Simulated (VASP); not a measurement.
# Al4W (Pm-3m) in VASP: single point with PBE

Aim: the single point of Al4W with PBE.

Everything below comes from runs of VASP 6.6.1. Logs are shortened: lines on timing, memory, paths and dates and some standing lists are left out, and cuts for length are marked.

## (1) The cell of the first run

Symmetry: Pm-3m, No. 221, cubic system. Conventional cell: a = 4.922 Å, b = 4.922 Å, c = 4.922 Å, α = 90.00°, β = 90.00°, γ = 90.00°. Al (site symmetry 4/mmm) has 2 W at 2.46 Å within 3.2 Å. Within 4.6 Å of Al (site symmetry m-3m) lie 12 Al at 3.48 Å and 8 W at 4.26 Å. Within 3.2 Å of W (site symmetry m-3m) lie 6 Al at 2.46 Å.

The cell was generated, and may not be a known phase.

## (2) Single point, PBE

File INCAR:

```
SYSTEM = Al4W
ALGO     = Normal         ! electronic algorithm
EDIFF    = 1E-6           ! SCF threshold, eV
ENCUT    = 500            ! plane-wave cutoff, eV
GGA      = PE             ! functional
GGA_COMPAT= .False.      
ISIF     = 2              ! what is computed and relaxed
ISMEAR   = 0              ! smearing method
LASPH    = .True.         ! aspherical terms in the spheres
LCHARG   = .False.        ! write CHGCAR
LREAL    = .False.        ! projectors in reciprocal space
LWAVE    = .False.        ! write WAVECAR
NBANDS   = 21             ! bands
NELM     = 120            ! most SCF steps
PREC     = Accurate       ! precision mode
SIGMA    = 0.1            ! smearing width, eV
```

File KPOINTS:

```
k-points
0
Gamma
  8 8 8
  0 0 0
```

File POSCAR:

```
Al4W
1.0
    4.9222753003      0.0000000000      0.0000000000
    0.0000000000      4.9222753003      0.0000000000
    0.0000000000      0.0000000000      4.9222753003
Al W
4 1
Direct
    0.0000000000      0.5000000000      0.5000000000
    0.5000000000      0.5000000000      0.0000000000
    0.5000000000      0.0000000000      0.5000000000
    0.0000000000      0.0000000000      0.0000000000
    0.5000000000      0.5000000000      0.5000000000
```

Potentials or basis: VASP PAW PBE potentials, release 64 (Al, W_sv).

On the command line:

```console
$ cat potpaw_PBE.64/Al/POTCAR potpaw_PBE.64/W_sv/POTCAR > POTCAR
$ mpirun -np 1 vasp_std > vasp.out
```

OUTCAR:

```text
SYSTEM = Al4W
   EDIFF = 1E-6
   ENCUT = 500
   GGA = PE
   ISIF = 2
   ISMEAR = 0
   LASPH = .True.
   LREAL = .False.
   NELM = 120
   PREC = Accurate

 ion  position               nearest neighbor table
   1  0.000  0.500  0.500-   5 2.46   5 2.46
   2  0.500  0.500  0.000-   5 2.46   5 2.46
   3  0.500  0.000  0.500-   5 2.46   5 2.46
   4  0.000  0.000  0.000-
   5  0.500  0.500  0.500-   1 2.46   2 2.46   3 2.46   2 2.46   3 2.46   1 2.46

  LATTYP: Found a simple cubic cell.
 ALAT       =     4.9222753003

  Lattice vectors:

 A1 = (   4.9222753003,   0.0000000000,   0.0000000000)
 A2 = (   0.0000000000,   4.9222753003,   0.0000000000)
 A3 = (   0.0000000000,   0.0000000000,   4.9222753003)

Analysis of symmetry for initial positions (statically):
=====================================================================
 Subroutine PRICEL returns:
 Original cell was already a primitive cell.

 Routine SETGRP: Setting up the symmetry group for a
 simple cubic supercell.

 Subroutine GETGRP returns: Found 48 space group operations
 (whereof 48 operations were pure point group operations)
 out of a pool of 48 trial point group operations.

The static configuration has the point symmetry O_h .

Analysis of symmetry for dynamics (positions and initial velocities):
=====================================================================
 Subroutine PRICEL returns:
 Original cell was already a primitive cell.

 Routine SETGRP: Setting up the symmetry group for a
 simple cubic supercell.

 Subroutine GETGRP returns: Found 48 space group operations
 (whereof 48 operations were pure point group operations)
 out of a pool of 48 trial point group operations.

The dynamic configuration has the point symmetry O_h .

 Subroutine INISYM returns: Found 48 space group operations
 (whereof 48 operations are pure point group operations),
 and found     1 'primitive' translations

----------------------------------------------------------------------------------------

                                     Primitive cell

  volume of cell :     119.2608

  direct lattice vectors                    reciprocal lattice vectors
     4.922275300  0.000000000  0.000000000     0.203158080  0.000000000  0.000000000
     0.000000000  4.922275300  0.000000000     0.000000000  0.203158080  0.000000000
     0.000000000  0.000000000  4.922275300     0.000000000  0.000000000  0.203158080

  length of vectors
     4.922275300  4.922275300  4.922275300     0.203158080  0.203158080  0.203158080

  position of ions in fractional coordinates (direct lattice)
     0.000000000  0.500000000  0.500000000
     0.500000000  0.500000000  0.000000000
     0.500000000  0.000000000  0.500000000
     0.000000000  0.000000000  0.000000000
     0.500000000  0.500000000  0.500000000

  ion indices of the primitive-cell ions
   primitive index   ion index
                 1           1
                 2           2
                 3           3
                 4           4
                 5           5

----------------------------------------------------------------------------------------

 KPOINTS: k-points

Automatic generation of k-mesh.
 Grid dimensions read from file:
 generate k-points for:    8    8    8

 Generating k-lattice:

  Cartesian coordinates                     Fractional coordinates (reciprocal lattice)
     0.025394760  0.000000000  0.000000000     0.125000000  0.000000000  0.000000000
     0.000000000  0.025394760  0.000000000     0.000000000  0.125000000  0.000000000
     0.000000000  0.000000000  0.025394760     0.000000000  0.000000000  0.125000000

  Length of vectors
     0.025394760  0.025394760  0.025394760

  Shift w.r.t. Gamma in fractional coordinates (k-lattice)
     0.000000000  0.000000000  0.000000000

 Subroutine IBZKPT returns following result:
 ===========================================

 Found     35 irreducible k-points:

 Following reciprocal coordinates:
            Coordinates               Weight
  0.000000  0.000000  0.000000      1.000000
  0.125000  0.000000  0.000000      6.000000
  0.250000  0.000000  0.000000      6.000000
  0.375000  0.000000  0.000000      6.000000
  0.500000  0.000000  0.000000      3.000000
  0.125000  0.125000  0.000000     12.000000
[... 16 lines left out ...]
  0.375000  0.375000  0.125000     24.000000
  0.500000  0.375000  0.125000     24.000000
 [... further k-points ...]
   k-points           NKPTS =     35   k-points in BZ     NKDIM =     35   number of bands    NBANDS=     21
   number of dos      NEDOS =    301   number of ions     NIONS =      5
   total plane-waves  NPLWV =  46656
   dimension x,y,z NGX =    36 NGY =   36 NGZ =   36
   dimension x,y,z NGXF=    72 NGYF=   72 NGZF=   72
   ions per type =               4   1
   NGX,Y,Z   is equivalent  to a cutoff of  12.16, 12.16, 12.16 a.u.
   NGXF,Y,Z  is equivalent  to a cutoff of  24.32, 24.32, 24.32 a.u.
 SYSTEM =  Al4W
   PREC   = accura    normal or accurate (medium, high low for compatibility)
   ISTART =      0    job   : 0-new  1-cont  2-samecut
   ICHARG =      2    charge: 1-file 2-atom 10-const
   ISPIN  =      1    spin polarized calculation?
   LNONCOLLINEAR =      F non collinear calculations
   LSORBIT =      F    spin-orbit coupling
   LASPH  =      T    aspherical Exc in radial PAW
   ENCUT  =  500.0 eV  36.75 Ry    6.06 a.u.   8.97  8.97  8.97*2*pi/ulx,y,z
   NELM   =    120;   NELMIN=  2; NELMDL= -5     # of ELM steps
   EDIFF  = 0.1E-05   stopping-criterion for ELM
   LREAL  =      F    real-space projection
   EDIFFG = 0.1E-04   stopping-criterion for IOM
   NSW    =      0    number of steps for IOM
   IBRION =     -1    ionic relax: 0-MD 1-quasi-New 2-CG
   NFREE  =      0    steps in history (QN), initial steepest desc. (CG)
   ISIF   =      2    stress and relaxation
   ISYM   =      2    0-nonsym 1-usesym 2-fastsym
   POTIM  = 0.5000    time-step for ionic-motion
   TEBEG  =    0.0;   TEEND  =   0.0 temperature during run
   PSTRESS=    0.0 pullay stress
   NELECT =      26.0000    total number of electrons
   NUPDOWN=      -1.0000    fix difference up-down
   EMIN   =  10.00;   EMAX   =-10.00  energy-range for DOS
   EFERMI =   0.00;   METHOD = LEGACY
   ISMEAR =     0;   SIGMA  =   0.10  broadening in eV -4-tet -1-fermi 0-gaus
   EFERMI_NEDOS =   21; number of points for ismear=-14 and -15
   IALGO  =     38    algorithm
   IMIX   =      4    mixing-type and parameters
     AMIX     =   0.40;   BMIX     =  1.00
     AMIX_MAG =   1.60;   BMIX_MAG =  1.00
  volume/ion in A,a.u.               =      23.85       160.96
  Fermi-wavevector in a.u.,A,eV,Ry     =   0.985296  1.861939 13.208647  0.970808
  Thomas-Fermi vector in A             =   2.116592
   LORBIT       =      0    0 simple, 1 ext, 2 COOP (PROOUT), +10 PAW based schemes
   GGA     = PE    functional components
   LHFCALC =     F    Hartree Fock is set to
   AEXX    =    0.0000 exact exchange contribution
   IVDW    =     0    specifies the selected vdW correction
   LEPSILON=     F    determine dielectric tensor
   LRPA    =     F    only Hartree local field effects (RPA)
 non-spin polarized calculation
 Gauss-broadening in eV      SIGMA  =   0.10
  energy-cutoff  :      500.00
  volume of cell :      119.26
 maximum number of plane-waves:      3052
 NGX is ok and might be reduce to    36
   NGX = 17   NGY = 17   NGZ = 17

 number of electron      26.0000007 magnetization

 Free energy of the ion-electron system (eV)
  ---------------------------------------------------
  ext. energy  EPLUGINS =         0.00000000
  ---------------------------------------------------
  free energy    TOTEN  =       -23.88296671 eV

  energy without entropy =      -23.86816702  energy(sigma->0) =      -23.87556687

 E-fermi :   4.1045     XC(G=0):  -9.1743

 val. band max:        4.0481998470   @ k =   0.2500   0.1250   0.1250
 cond. band min:       4.1060916553   @ k =   0.0000   0.0000   0.0000
 fundamental gap:      0.0578918083
 Fermi energy:         4.1045475279

 k-point     1 :       0.0000    0.0000    0.0000
  band No.  band energies     occupation
      1     -68.1677      2.00000
      2     -32.5264      2.00000
      3     -32.5264      2.00000
      4     -32.5264      2.00000
      5      -3.6246      2.00000
      6       0.5835      2.00000
[... 13 lines left out ...]
     20       8.0704      0.00000
     21       8.0704      0.00000

 k-point     2 :       0.1250    0.0000    0.0000
  band No.  band energies     occupation
      1     -68.1677      2.00000
      2     -32.5271      2.00000
      3     -32.5264      2.00000
      4     -32.5264      2.00000
      5      -3.5252      2.00000
      6       0.4198      2.00000
[... 13 lines left out ...]
     20       8.2054      0.00000
     21       8.2058      0.00000

 k-point     3 :       0.2500    0.0000    0.0000
  band No.  band energies     occupation
      1     -68.1677      2.00000
      2     -32.5286      2.00000
      3     -32.5264      2.00000
      4     -32.5264      2.00000
      5      -3.2347      2.00000
      6      -0.2512      2.00000
[... 13 lines left out ...]
     20       8.5263      0.00000
     21       8.5889      0.00000
[... 457 lines left out ...]
 k-point    23 :       0.3750    0.3750    0.1250
  band No.  band energies     occupation
      1     -68.1676      2.00000
      2     -32.5302      2.00000
      3     -32.5302      2.00000
      4     -32.5271      2.00000
      5      -1.8401      2.00000
      6      -0.4446      2.00000
[... 13 lines left out ...]
     20       9.0605      0.00000
     21       9.4218      0.00000

 k-point    24 :       0.5000    0.3750    0.1250
  band No.  band energies     occupation
      1     -68.1676      2.00000
      2     -32.5309      2.00000
      3     -32.5302      2.00000
      4     -32.5271      2.00000
      5      -1.4762      2.00000
      6      -0.7538      2.00000
[... 13 lines left out ...]
     20       9.4057      0.00000
     21       9.4553      0.00000

 [... further k-points ...]

------------------------ aborting loop because EDIFF is reached ----------------------------------------

  FORCE on cell =-STRESS in cart. coord.  units (eV):
  Direction    XX          YY          ZZ          XY          YZ          ZX
  --------------------------------------------------------------------------------------
  -------------------------------------------------------------------------------------
  Total       -0.0103578     -0.0103578     -0.0103578      0.0000000      0.0000000     -0.0000000
  in kB       -0.1391497     -0.1391497     -0.1391497      0.0000000      0.0000000     -0.0000000
  external PRESSURE =      -0.1391497 kB  Pullay stress =       0.0000000 kB

 VOLUME and BASIS-vectors are now :
 -----------------------------------------------------------------------------
  energy-cutoff  :      500.00
  volume of cell :      119.26
      direct lattice vectors                 reciprocal lattice vectors
     4.922275300  0.000000000  0.000000000     0.203158080  0.000000000  0.000000000
     0.000000000  4.922275300  0.000000000     0.000000000  0.203158080  0.000000000
     0.000000000  0.000000000  4.922275300     0.000000000  0.000000000  0.203158080

 POSITION                                       TOTAL-FORCE (eV/Angst)
 -----------------------------------------------------------------------------------
      0.00000      2.46114      2.46114         0.000000      0.000000      0.000000
      2.46114      2.46114      0.00000         0.000000      0.000000      0.000000
      2.46114      0.00000      2.46114         0.000000      0.000000      0.000000
      0.00000      0.00000      0.00000         0.000000      0.000000      0.000000
      2.46114      2.46114      2.46114         0.000000      0.000000      0.000000
 -----------------------------------------------------------------------------------
    total drift:                                0.000000      0.000000      0.000000

  FREE ENERGIE OF THE ION-ELECTRON SYSTEM (eV)
  ---------------------------------------------------
  free  energy   TOTEN  =       -23.8829667079 eV

  energy  without entropy=      -23.8681670239  energy(sigma->0) =      -23.87556687
```

It took 40 s on 1 thread of Intel Xeon 8481C, shared host; peak memory 0.24 GiB.

Results:

- Free energy: -23.8830 eV
- Pressure: 0.0 GPa
- Band gap on the k mesh: zero (bands 13 and 14 overlap by 1.16 eV)

Caveat: spin-orbit coupling is left out, which moves the levels of the heavy elements.

The gap in the log of VASP goes by the Fermi energy; the results here count the filled bands.